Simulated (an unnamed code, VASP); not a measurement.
# Cross-check of K8Na6Si12O31 (glassy 63SiO2-16Na2O-21K2O (mol %)) between VASP and the unnamed code

Aim: how closely do two programs agree when they are given the same cell, functional and k mesh? Of the first pair: The structure shown is the start of the unnamed-code relaxation below; VASP solves that cell, so the two are compared at the walk's first step.

Program: the unnamed code. Level of theory: plane waves, with VASP 6.6.1 beside it; PBE. Results are calculated unless marked as measured.

### Step 1. Starting point

The cell holds 114 atoms: 24 Si, 12 Na, 16 K and 62 O. Its edges and angles: a = 11.950 Å, b = 11.950 Å, c = 11.950 Å, α = 90.0°, β = 90.0°, γ = 90.0°. As first built, before any earlier steps moved the atoms or strained the cell (in the runner's words): 114 atoms (24 Si, 12 Na, 16 K, 62 O) placed at random at 2.46 g/cm^3, melted at 4000 K for 10 ps at fixed volume with the Morse and Coulomb pair potential with partial charges (Pedone, Malavasi, Menziani, Cormack and Segre, J. Phys. Chem. B 110, 11780 (2006)). Quenched from 4000 K to 300 K at 10 K/ps and fixed volume, held 10 ps at zero pressure.

### Step 2. The unnamed code: relaxation, PBE

The unnamed code runs on its default PAW (the set named soft_2) files.

The two programs are compared at the cell with which this relaxation starts, whose forces are those of its first step.

input.yaml reads:

```yaml
crystal:
  lattice:
    - [11.95022, 0.0, 0.0]
    - [0.0, 11.95022, 0.0]
    - [0.0, 0.0, 11.95022]
  atoms:
    - { symbol: Si, position: [0.13583, 0.25724, 0.09741] }
    - { symbol: Si, position: [0.29907, 0.96133, 0.88042] }
    - { symbol: Si, position: [0.10488, 0.84679, 0.2916] }
    - { symbol: Si, position: [0.37094, 0.33293, 0.03979] }
    - { symbol: Si, position: [0.2275, 0.14411, 0.48877] }
    - { symbol: Si, position: [0.49373, 0.96033, 0.19008] }
    - { symbol: Si, position: [0.48832, 0.80002, 0.96978] }
    - { symbol: Si, position: [0.55471, 0.50953, 0.45582] }
    - { symbol: Si, position: [0.95999, 0.21474, 0.90849] }
    - { symbol: Si, position: [0.65237, 0.87312, 0.75806] }
    - { symbol: Si, position: [0.00688, 0.83643, 0.53744] }
    - { symbol: Si, position: [0.25683, 0.06282, 0.24039] }
    - { symbol: Si, position: [0.35881, 0.57975, 0.99762] }
    - { symbol: Si, position: [0.73967, 0.11198, 0.83999] }
    - { symbol: Si, position: [0.48668, 0.17261, 0.86609] }
    - { symbol: Si, position: [0.91637, 0.5628, 0.1645] }
    - { symbol: Si, position: [0.18176, 0.60464, 0.7929] }
    - { symbol: Si, position: [0.62843, 0.25652, 0.41739] }
    - { symbol: Si, position: [0.81856, 0.4331, 0.95113] }
    - { symbol: Si, position: [0.96443, 0.07688, 0.4637] }
    - { symbol: Si, position: [0.80868, 0.24754, 0.61796] }
    - { symbol: Si, position: [0.86798, 0.8224, 0.1666] }
    - { symbol: Si, position: [0.18034, 0.60665, 0.19835] }
    - { symbol: Si, position: [0.23548, 0.82893, 0.66002] }
    - { symbol: Na, position: [0.94826, 0.50359, 0.73614] }
    - { symbol: Na, position: [0.42083, 0.98334, 0.47944] }
    - { symbol: Na, position: [0.98935, 0.02603, 0.11698] }
    - { symbol: Na, position: [0.49349, 0.19319, 0.26625] }
    - { symbol: Na, position: [0.64357, 0.22627, 0.09354] }
    - { symbol: Na, position: [0.71603, 0.98407, 0.03963] }
[... 78 atom lines left out ...]
    - { symbol: O, position: [0.98576, 0.8498, 0.23293] }
    - { symbol: O, position: [0.102, 0.86118, 0.62726] }
    - { symbol: O, position: [0.69205, 0.26598, 0.3083] }
    - { symbol: O, position: [0.89118, 0.51868, 0.28253] }
    - { symbol: O, position: [0.40962, 0.32908, 0.16467] }
    - { symbol: O, position: [0.2753, 0.11062, 0.36417] }
kpoints:
  mp_grid: { grid: [1, 1, 1] }
hamiltonian:
  xc: pbe
scf:
  occupations: { method: fixed }
output:
  forces: true
relax:
  f_tol: 0.05
  max_steps: 150
  cell: {}
```

The run is started by

```console
$ dft run input.yaml --threads 4 --pin off --max-ram 8192MiB --backend cpu --events-out ev --progress --plain --runs-dir out
```

Numbers of over 12 decimals in the logs are rounded to 6 here.

Output:

```text
Engine: dft, x86_64-unknown-linux-gnu
Pseudopotentials: kind: paw
Pseudopotential: Si, paw, valence charge 4, recommended cutoff 420 eV (normal), Si.paw
Pseudopotential: Na, paw, valence charge 9, recommended cutoff 420 eV (normal), Na.paw
Pseudopotential: K, paw, valence charge 9, recommended cutoff 420 eV (normal), K.paw
Pseudopotential: O, paw, valence charge 6, recommended cutoff 420 eV (normal), O.paw
Functional definition: PBE
  parameter kappa = 0.804
  parameter beta = 0.066725
  exchange = pbe_x(kappa = kappa, mu = beta*pi^2/3)
  correlation = pbe_c(beta = beta)
Crystal: 114 atoms, lattice volume = 1706.584 Å³
Basis set: ecut = 420 eV, 33371 PW (Γ), exchange–correlation on 160×160×160 points (8 copies of the dense FFT grid, shifted against one another)
Bands: 474, of which v1, the nominal top of the filled ones, is band 360 counted from 1 (359 counted from 0)
Symmetry: 1 space group operations
Space group: P1 (ITA 1), of the structure as read, at distance tolerance 1.2e-4 Å
k-points: 1
Non-local potential: Si, projectors of the file, l = 0: 2, l = 1: 2, l = 2: 2
Non-local potential: Na, projectors of the file, l = 0: 3, l = 1: 2, l = 2: 1
Non-local potential: K, projectors of the file, l = 0: 3, l = 1: 2, l = 2: 2
Non-local potential: O, projectors of the file, l = 0: 2, l = 1: 2, l = 2: 1
PAW form: soft (Blöchl's): semilocal exchange-correlation on the pseudo side does not see the compensation charge
PAW one-centre angular grid: Si, 110 points (default); XC on 64 Gauss nodes
PAW one-centre angular grid: Na, 110 points (default); XC on 64 Gauss nodes
PAW one-centre angular grid: K, 110 points (default); XC on 64 Gauss nodes
PAW one-centre angular grid: O, 110 points (default); XC on 64 Gauss nodes
Initial density: superposition of atomic densities (neutral atoms: chi_scale 0, normalization atom), corrected by the library's trained network
Initial wavefunctions: pseudopotential atomic-orbital guess
Functional: x = pbe(κ = 0.804, μ = 0.219515), c = pbe(β = 0.066725)
SCF iter   1: F=—  HF=-92990.314546 eV  |F-HF|=—  |Δ(HF+E_count)|=         —  Δρ=1.85e-3  dr2=1.17e-1  ethr=1.77e-3  ⟨swp⟩=5.0  Hψ=1581  notcnv=0  defer=112
preconditioner: auto → Resta (q_TF=auto, 2.363 Å⁻¹)  ε∞=2.8  [insulator: Δε(μ)=2.905 eV  Ē_g=17.291 eV  n_scr=388 (ndim 8)  ℏωp=23.2 eV  f_vac=0.137  ε∞_Penn≈2.8]
SCF iter   2: F=—  HF=-92990.302576 eV  |F-HF|=—  |Δ(HF+E_count)|=   1.20e-2  Δρ=1.01e-3  dr2=3.03e-2  ethr=1.62e-5  ⟨swp⟩=2.0  Hψ=667  notcnv=0  defer=112
SCF iter   3: F=—  HF=-92990.302330 eV  |F-HF|=—  |Δ(HF+E_count)|=   2.46e-4  Δρ=5.99e-4  dr2=8.29e-3  ethr=4.21e-6  ⟨swp⟩=3.0  Hψ=627  notcnv=0  defer=110
automatic band count: iteration 3 solves 472 bands in place of 474: the levels show a gap, and the empty bands left out lie too high to hold charge; the band table lists the bands solved (type scf.n_extra_bands for more)
SCF iter   4: F=—  HF=-92990.301191 eV  |F-HF|=—  |Δ(HF+E_count)|=   1.14e-3  Δρ=1.80e-4  dr2=7.42e-4  ethr=1.15e-6  ⟨swp⟩=2.0  Hψ=626  notcnv=0  defer=110
SCF iter   5: F=—  HF=-92990.301333 eV  |F-HF|=—  |Δ(HF+E_count)|=   1.42e-4  Δρ=1.32e-4  dr2=2.43e-4  ethr=1.03e-7  ⟨swp⟩=2.0  Hψ=652  notcnv=0  defer=110
SCF iter   6: F=—  HF=-92990.301299 eV  |F-HF|=—  |Δ(HF+E_count)|=   3.42e-5  Δρ=3.13e-5  dr2=1.78e-5  ethr=3.37e-8  ⟨swp⟩=2.0  Hψ=651  notcnv=0  defer=109
SCF iter   7: F=—  HF=-92990.301561 eV  |F-HF|=—  |Δ(HF+E_count)|=   2.63e-4  Δρ=1.42e-5  dr2=3.04e-6  ethr=2.47e-9  ⟨swp⟩=2.0  Hψ=831  notcnv=0  defer=108
SCF iter   8: F=—  HF=-92990.301563 eV  |F-HF|=—  |Δ(HF+E_count)|=   1.88e-6  Δρ=7.59e-6  dr2=8.23e-7  ethr=4.23e-10  ⟨swp⟩=2.0  Hψ=650  notcnv=0  defer=108
SCF iter   9: F=-92990.301564 eV  HF=-92990.301564 eV  |F-HF|=6.11e-8  |Δ(HF+E_count)|=   3.40e-7  Δρ=1.65e-6  dr2=5.54e-8  ethr=1.39e-11  ⟨swp⟩=2.0  Hψ=1461  notcnv=0
SCF 1 converged in 9 iterations: F = -92990.301564 eV  dr2 = 5.54e-8
  greatest PAW one-centre occupation: 1.000 electrons in one spin orbital (limit 2), on the Na atom at site 34 (counted from 0), in its partial waves of l = 1
relax step   1: F+E_penalty+E_count = -92990.30156368 eV  Δ(F+E_penalty+E_count) = +0.000e0 eV  max|allowed force component| = 4.984e0 eV/Å  Δτ_max = 0.0000 Å  P = +5.946 GPa  Ω = 1706.584 Å³  (9 SCF iters, dr2 threshold 1.00e-7 eV, accepted)
Crystal: 114 atoms, lattice volume = 1718.983 Å³
Basis set: ecut = 420 eV, 33539 PW (Γ), exchange–correlation on 160×160×160 points (8 copies of the dense FFT grid, shifted against one another)
Initial density: handed on by an earlier stage of this run
Initial wavefunctions: those handed on with the density
iter 1 solved again at ethr=3.33e-4 eV; its pass at ethr=3.10e-3 eV (dr2=2.39e0 eV) is discarded
SCF iter   1: F=—  HF=-92996.931252 eV  |F-HF|=—  |Δ(HF+E_count)|=         —  Δρ=1.13e-2  dr2=2.40e0  ethr=3.33e-4  ⟨swp⟩=1.0  Hψ=1569  notcnv=0  defer=105
[...]
- { symbol: Si, position: [0.569537, 0.531784, 0.464136] }
    - { symbol: Si, position: [0.967993, 0.235309, 0.904629] }
    - { symbol: Si, position: [0.643102, 0.886349, 0.793990] }
    - { symbol: Si, position: [0.035114, 0.834710, 0.528247] }
    - { symbol: Si, position: [0.240506, 0.055336, 0.225343] }
    - { symbol: Si, position: [0.345140, 0.576345, 1.000302] }
    - { symbol: Si, position: [0.738172, 0.123122, 0.828767] }
    - { symbol: Si, position: [0.480795, 0.183347, 0.856329] }
    - { symbol: Si, position: [0.904805, 0.560218, 0.179445] }
    - { symbol: Si, position: [0.180690, 0.594829, 0.798877] }
    - { symbol: Si, position: [0.622113, 0.260869, 0.432364] }
    - { symbol: Si, position: [0.818075, 0.420608, 0.977812] }
    - { symbol: Si, position: [0.950423, 0.073537, 0.466617] }
    - { symbol: Si, position: [0.827274, 0.243511, 0.605024] }
    - { symbol: Si, position: [0.871832, 0.810540, 0.166971] }
    - { symbol: Si, position: [0.175906, 0.623133, 0.207766] }
    - { symbol: Si, position: [0.255263, 0.822344, 0.664664] }
    - { symbol: Na, position: [0.956811, 0.466806, 0.769359] }
    - { symbol: Na, position: [0.359555, 0.968416, 0.452157] }
    - { symbol: Na, position: [1.053492, 0.00708684, 0.041839] }
    - { symbol: Na, position: [0.475342, 0.163474, 0.286128] }
    - { symbol: Na, position: [0.598062, 0.209721, 0.071970] }
    - { symbol: Na, position: [0.713464, 0.950246, 0.037632] }
    - { symbol: Na, position: [0.791421, 0.682083, 0.643806] }
    - { symbol: Na, position: [0.426120, 0.072128, 0.651819] }
    - { symbol: Na, position: [0.607204, 0.738556, 0.221196] }
    - { symbol: Na, position: [0.074342, 0.483764, 1.014631] }
    - { symbol: Na, position: [0.703409, 0.018466, 0.284074] }
    - { symbol: Na, position: [0.802543, 0.450134, 0.468068] }
    - { symbol: K, position: [0.258996, 0.327625, 0.813898] }
    - { symbol: K, position: [0.221073, 0.593529, 0.531839] }
    - { symbol: K, position: [0.840477, 0.694965, 0.913522] }
    - { symbol: K, position: [0.498800, 0.700011, 0.665492] }
    - { symbol: K, position: [0.857271, 0.253657, 0.212973] }
    - { symbol: K, position: [0.676848, 1.017801, 0.544894] }
    - { symbol: K, position: [0.639850, 0.437680, 0.208910] }
    - { symbol: K, position: [0.076830, 1.035712, 0.719757] }
    - { symbol: K, position: [0.398676, 0.321321, 0.567135] }
    - { symbol: K, position: [0.393167, 0.719293, 0.377112] }
    - { symbol: K, position: [0.370173, 0.422211, 0.314896] }
    - { symbol: K, position: [0.095586, 0.313543, 0.614349] }
    - { symbol: K, position: [0.064898, 0.390916, 0.345451] }
    - { symbol: K, position: [0.648025, 0.406396, 0.731640] }
    - { symbol: K, position: [0.125250, 0.777317, -0.012240] }
    - { symbol: K, position: [0.794408, 0.704293, 0.391360] }
    - { symbol: O, position: [0.558733, 0.934210, 0.709405] }
    - { symbol: O, position: [0.295180, 0.926680, 0.739782] }
    - { symbol: O, position: [0.979457, 0.955644, 0.527062] }
    - { symbol: O, position: [0.615434, 0.156006, 0.882204] }
    - { symbol: O, position: [0.351738, 0.860642, 0.935766] }
    - { symbol: O, position: [0.074653, 0.338266, 0.157762] }
    - { symbol: O, position: [0.216845, 0.561759, 0.311377] }
    - { symbol: O, position: [0.065457, 0.616505, 0.864245] }
    - { symbol: O, position: [0.579747, 0.596266, 0.346240] }
    - { symbol: O, position: [0.523896, 0.171171, 0.479412] }
    - { symbol: O, position: [0.339621, 0.812152, 0.564005] }
    - { symbol: O, position: [0.708003, 0.780716, 0.761797] }
    - { symbol: O, position: [0.885228, 0.363564, 0.622386] }
    - { symbol: O, position: [0.045088, 0.232468, 0.799410] }
    - { symbol: O, position: [0.249738, 0.707578, 0.741030] }
    - { symbol: O, position: [0.735406, 0.337386, 1.049134] }
    - { symbol: O, position: [0.136670, 0.959811, 0.239738] }
    - { symbol: O, position: [0.443085, 0.538797, 0.518835] }
    - { symbol: O, position: [0.738931, 0.989468, 0.829141] }
    - { symbol: O, position: [0.881676, 0.508926, 0.062516] }
    - { symbol: O, position: [0.835329, 0.674129, 0.170471] }
    - { symbol: O, position: [0.396872, 0.069745, 0.868941] }
    - { symbol: O, position: [0.176557, 0.983336, 0.909109] }
    - { symbol: O, position: [0.070286, 0.136203, 0.417885] }
[...]
- { symbol: O, position: [0.352436, 0.00906428, 0.168736] }
    - { symbol: O, position: [0.230903, 0.294479, 0.436071] }
    - { symbol: O, position: [0.964722, 0.813800, 0.267216] }
    - { symbol: O, position: [0.123064, 0.840529, 0.629013] }
    - { symbol: O, position: [0.656972, 0.243032, 0.309839] }
    - { symbol: O, position: [0.867724, 0.487820, 0.285135] }
    - { symbol: O, position: [0.427756, 0.292282, 0.161026] }
    - { symbol: O, position: [0.277857, 0.103805, 0.339642] }
```

The job ended after 10 min (4 threads of AMD EPYC 7R13 (Zen 3), shared host; peak memory 2.4 GiB).

### Step 3. VASP: single point, PBE, start cell, pair 1

The same cell, functional and mesh now go to VASP, with its own data sets.

Lines of VASP's logs that name or quote its potential files are left out.

INCAR reads:

```
SYSTEM = K8Na6Si12O31
PREC = Accurate
ENCUT = 520
EDIFF = 1E-06
NELM = 120
ISMEAR = 0
SIGMA = 0.01
LREAL = Auto
ALGO = Normal
GGA = PE
NBANDS = 432
LORBIT = 11
LWAVE = .FALSE.
LCHARG = .FALSE.
ISIF = 2
LASPH = .TRUE.
GGA_COMPAT = .FALSE.
EFERMI = MIDGAP
NCORE = 4
```

POSCAR reads:

```
K8Na6Si12O31
1.0
   11.9502200000      0.0000000000      0.0000000000
    0.0000000000     11.9502200000      0.0000000000
    0.0000000000      0.0000000000     11.9502200000
Si Na K O
24 12 16 62
Direct
    0.1358301353      0.2572421261      0.0974124326
    0.2990739919      0.9613295822      0.8804189379
    0.1048767303      0.8467877579      0.2916013262
    0.3709387777      0.3329311092      0.0397900624
    0.2275020878      0.1441061336      0.4887692444
    0.4937314962      0.9603337846      0.1900801826
    0.4883173699      0.8000187444      0.9697813095
    0.5547094530      0.5095303685      0.4558158762
    0.9599906947      0.2147408165      0.9084937348
    0.6523729270      0.8731220011      0.7580613579
    0.0068785345      0.8364281160      0.5374378045
    0.2568320918      0.0628189272      0.2403888799
    0.3588134779      0.5797466490      0.9976218011
    0.7396683910      0.1119812020      0.8399929039
    0.4866772327      0.1726077009      0.8660928418
    0.9163680669      0.5628013543      0.1644990636
    0.1817623441      0.6046415882      0.7928975366
    0.6284319452      0.2565224741      0.4173898054
    0.8185623361      0.4330966292      0.9511289332
    0.9644341276      0.0768772458      0.4636985763
    0.8086796728      0.2475435599      0.6179635187
    0.8679840204      0.8224032696      0.1665994434
    0.1803397762      0.6066499194      0.1983478128
    0.2354768364      0.8289303461      0.6600213218
    0.9482586931      0.5035890553      0.7361370753
    0.4208290726      0.9833375453      0.4794388723
    0.9893541709      0.0260329935      0.1169769259
    0.4934888228      0.1931930960      0.2662461444
    0.6435697418      0.2262719850      0.0935380269
    0.7160286589      0.9840739334      0.0396310696
[... 78 atom lines left out ...]
    0.9857559108      0.8498002547      0.2329329502
    0.1019981222      0.8611807983      0.6272604186
    0.6920458368      0.2659783669      0.3083039475
    0.8911802461      0.5186766436      0.2825303635
    0.4096158899      0.3290818077      0.1646664246
    0.2753003710      0.1106172104      0.3641690279
```

KPOINTS reads:

```
Automatic mesh
0
Gamma
1 1 1
0 0 0
```

The projector-augmented-wave data sets are Si, Na_pv, K_sv and O (PBE family, release 64).

The run is started by

```console
$ mpirun -np 16 vasp_gam
```

Output:

```text
[banner, memory and clock lines left out]
running   16 mpi-ranks, on    1 nodes
[...]
LDA part: xc-table for (Slater+PW92), standard interpolation
 POSCAR, INCAR and KPOINTS ok, starting setup
[...]
entering main loop
       N       E                     dE             d eps       ncg     rms          rms(c)
DAV:   1     0.916591825755E+04    0.91659E+04   -0.38147E+05   864   0.174E+03
DAV:   2     0.423925037349E+03   -0.87420E+04   -0.83352E+04   984   0.492E+02
DAV:   3    -0.782435215101E+03   -0.12064E+04   -0.11877E+04   968   0.198E+02
DAV:   4    -0.856540680808E+03   -0.74105E+02   -0.73401E+02  1072   0.519E+01
[...]
DAV:  19    -0.732677052127E+03    0.56108E-05   -0.18035E-05   984   0.935E-03    0.136E-02
DAV:  20    -0.732677050711E+03    0.14165E-05   -0.14251E-05   976   0.801E-03    0.688E-03
DAV:  21    -0.732677050575E+03    0.13586E-06   -0.79635E-06  1000   0.541E-03
   1 F= -.73267705E+03 E0= -.73267705E+03  d E =0.000000E+00
```

OUTCAR, selected parts (step 3):

```text
  Total       59.5077712     60.9437979     74.9301622    -14.6089734      2.3867653     11.2534853
  in kB       55.8671562     57.2153285     70.3460235    -13.7152137      2.2407458     10.5650104
  external PRESSURE =      61.1428361 kB  Pullay stress =       0.0000000 kB

 POSITION                                       TOTAL-FORCE (eV/Angst)
 -----------------------------------------------------------------------------------
      1.62320      3.07410      1.16410         2.124720     -0.333895     -0.360726
      3.57400     11.48810     10.52120         1.746584      1.056568      1.608647
[...]
3.83330      9.70760      6.69790         0.486848      0.617456     -0.878970
      8.46580      9.28260      8.40170         3.179348     -4.794175     -1.833993
     10.29670      4.33030      7.74120         1.059227      2.531492      0.084531
      0.17540      2.16940      9.55920         2.051510     -0.767704     -2.731251
      2.59650      8.40970      8.48360         0.595060     -0.703800     -0.169131
      8.44570      4.35990     11.60940        -0.795895     -0.842710      1.281887
      1.97050     11.48990      3.13980         1.219868      1.137570     -0.584840
      5.23680      6.44500      6.04200        -3.236175      0.190876      0.409676
      8.83360     11.65110      9.66890         1.107573      0.326400      1.297900
     10.36510      5.90520      0.78080        -0.313606     -1.557268     -1.206325
     10.34470      8.22700      1.84010        -0.909455     -0.761434     -0.472796
[...]
-----------------------------------------------------------------------------------
    total drift:                               -0.040296     -0.009363      0.054336

  FREE ENERGIE OF THE ION-ELECTRON SYSTEM (eV)
  ---------------------------------------------------
  free  energy   TOTEN  =      -732.6770505749 eV

  energy  without entropy=     -732.6770505749  energy(sigma->0) =     -732.67705057

[... 3 further parts left out ...]
[key lines of the parts left out:]
E-fermi :   2.9626
```

The run ends at a pressure of 6.11 GPa, with forces up to 6.0 eV/Å.

### Step 4. Side by side

Known differences besides the potentials themselves: fixed occupations in the unnamed code, narrow Gaussian smearing in VASP; the data sets hold 720 valence electrons in the unnamed code (on its default PAW (the set named soft_2) files) and 696 in VASP; the cutoff is 420 eV in the unnamed code and 520 eV in VASP (PREC = Accurate, projectors in real space). Total energies have different zeros and are not compared.

Forces on 10 of the 114 atoms, those with the largest forces and the largest differences (eV/Å; atoms numbered as in POSCAR):

```csv
atom,"unnamed code x, y, z","VASP x, y, z"
Si10,"-2.479, 4.249, 2.341","-2.445, 4.233, 2.438"
Si18,"0.847, -0.872, 4.027","0.877, -0.845, 4.102"
Si23,"-2.984, 3.765, -1.017","-2.970, 3.809, -1.042"
O53,"-1.773, 1.414, -2.300","-1.848, 1.488, -2.363"
O58,"-0.720, 1.404, 1.661","-0.759, 1.505, 1.714"
O59,"1.185, -2.446, 4.512","1.197, -2.461, 4.553"
O64,"3.146, -4.744, -1.808","3.179, -4.794, -1.834"
O75,"-1.367, 0.190, 0.157","-1.456, 0.234, 0.227"
O91,"-3.191, 0.677, 2.677","-3.266, 0.706, 2.729"
O111,"2.659, 0.305, -4.984","2.695, 0.311, -5.062"
```

The forces differ by 34 meV/Å r.m.s., which is 2.5 % of the r.m.s. force of 1.374 eV/Å (both taken over all components).

### Step 5. The unnamed code: relaxation, PBE

This run makes the geometry at which the two programs are then compared. The cell compared in this pair holds 1799.89 Å³, against 1706.58 Å³ for the pair before.

The structure compared here is the end of the unnamed-code relaxation.

This is the run of step 2 again, met here at its other cell.

(Continued in part 2 of 2.)

[Lines on the potential files, build, host, timing and source positions are cut from VASP's logs without a mark.]

[Logs are printed without paths, hosts, clocks, repeated set-up lines and the standing remarks that a program may print on its own settings, such as how far it seeks lower states.]

[Hosts, paths, dates, database ids (printed as entryN), source tags and the programs' standing remarks are cut or masked in the printed files.]

[VASP runs that did not converge can be left out without a line of their own.]
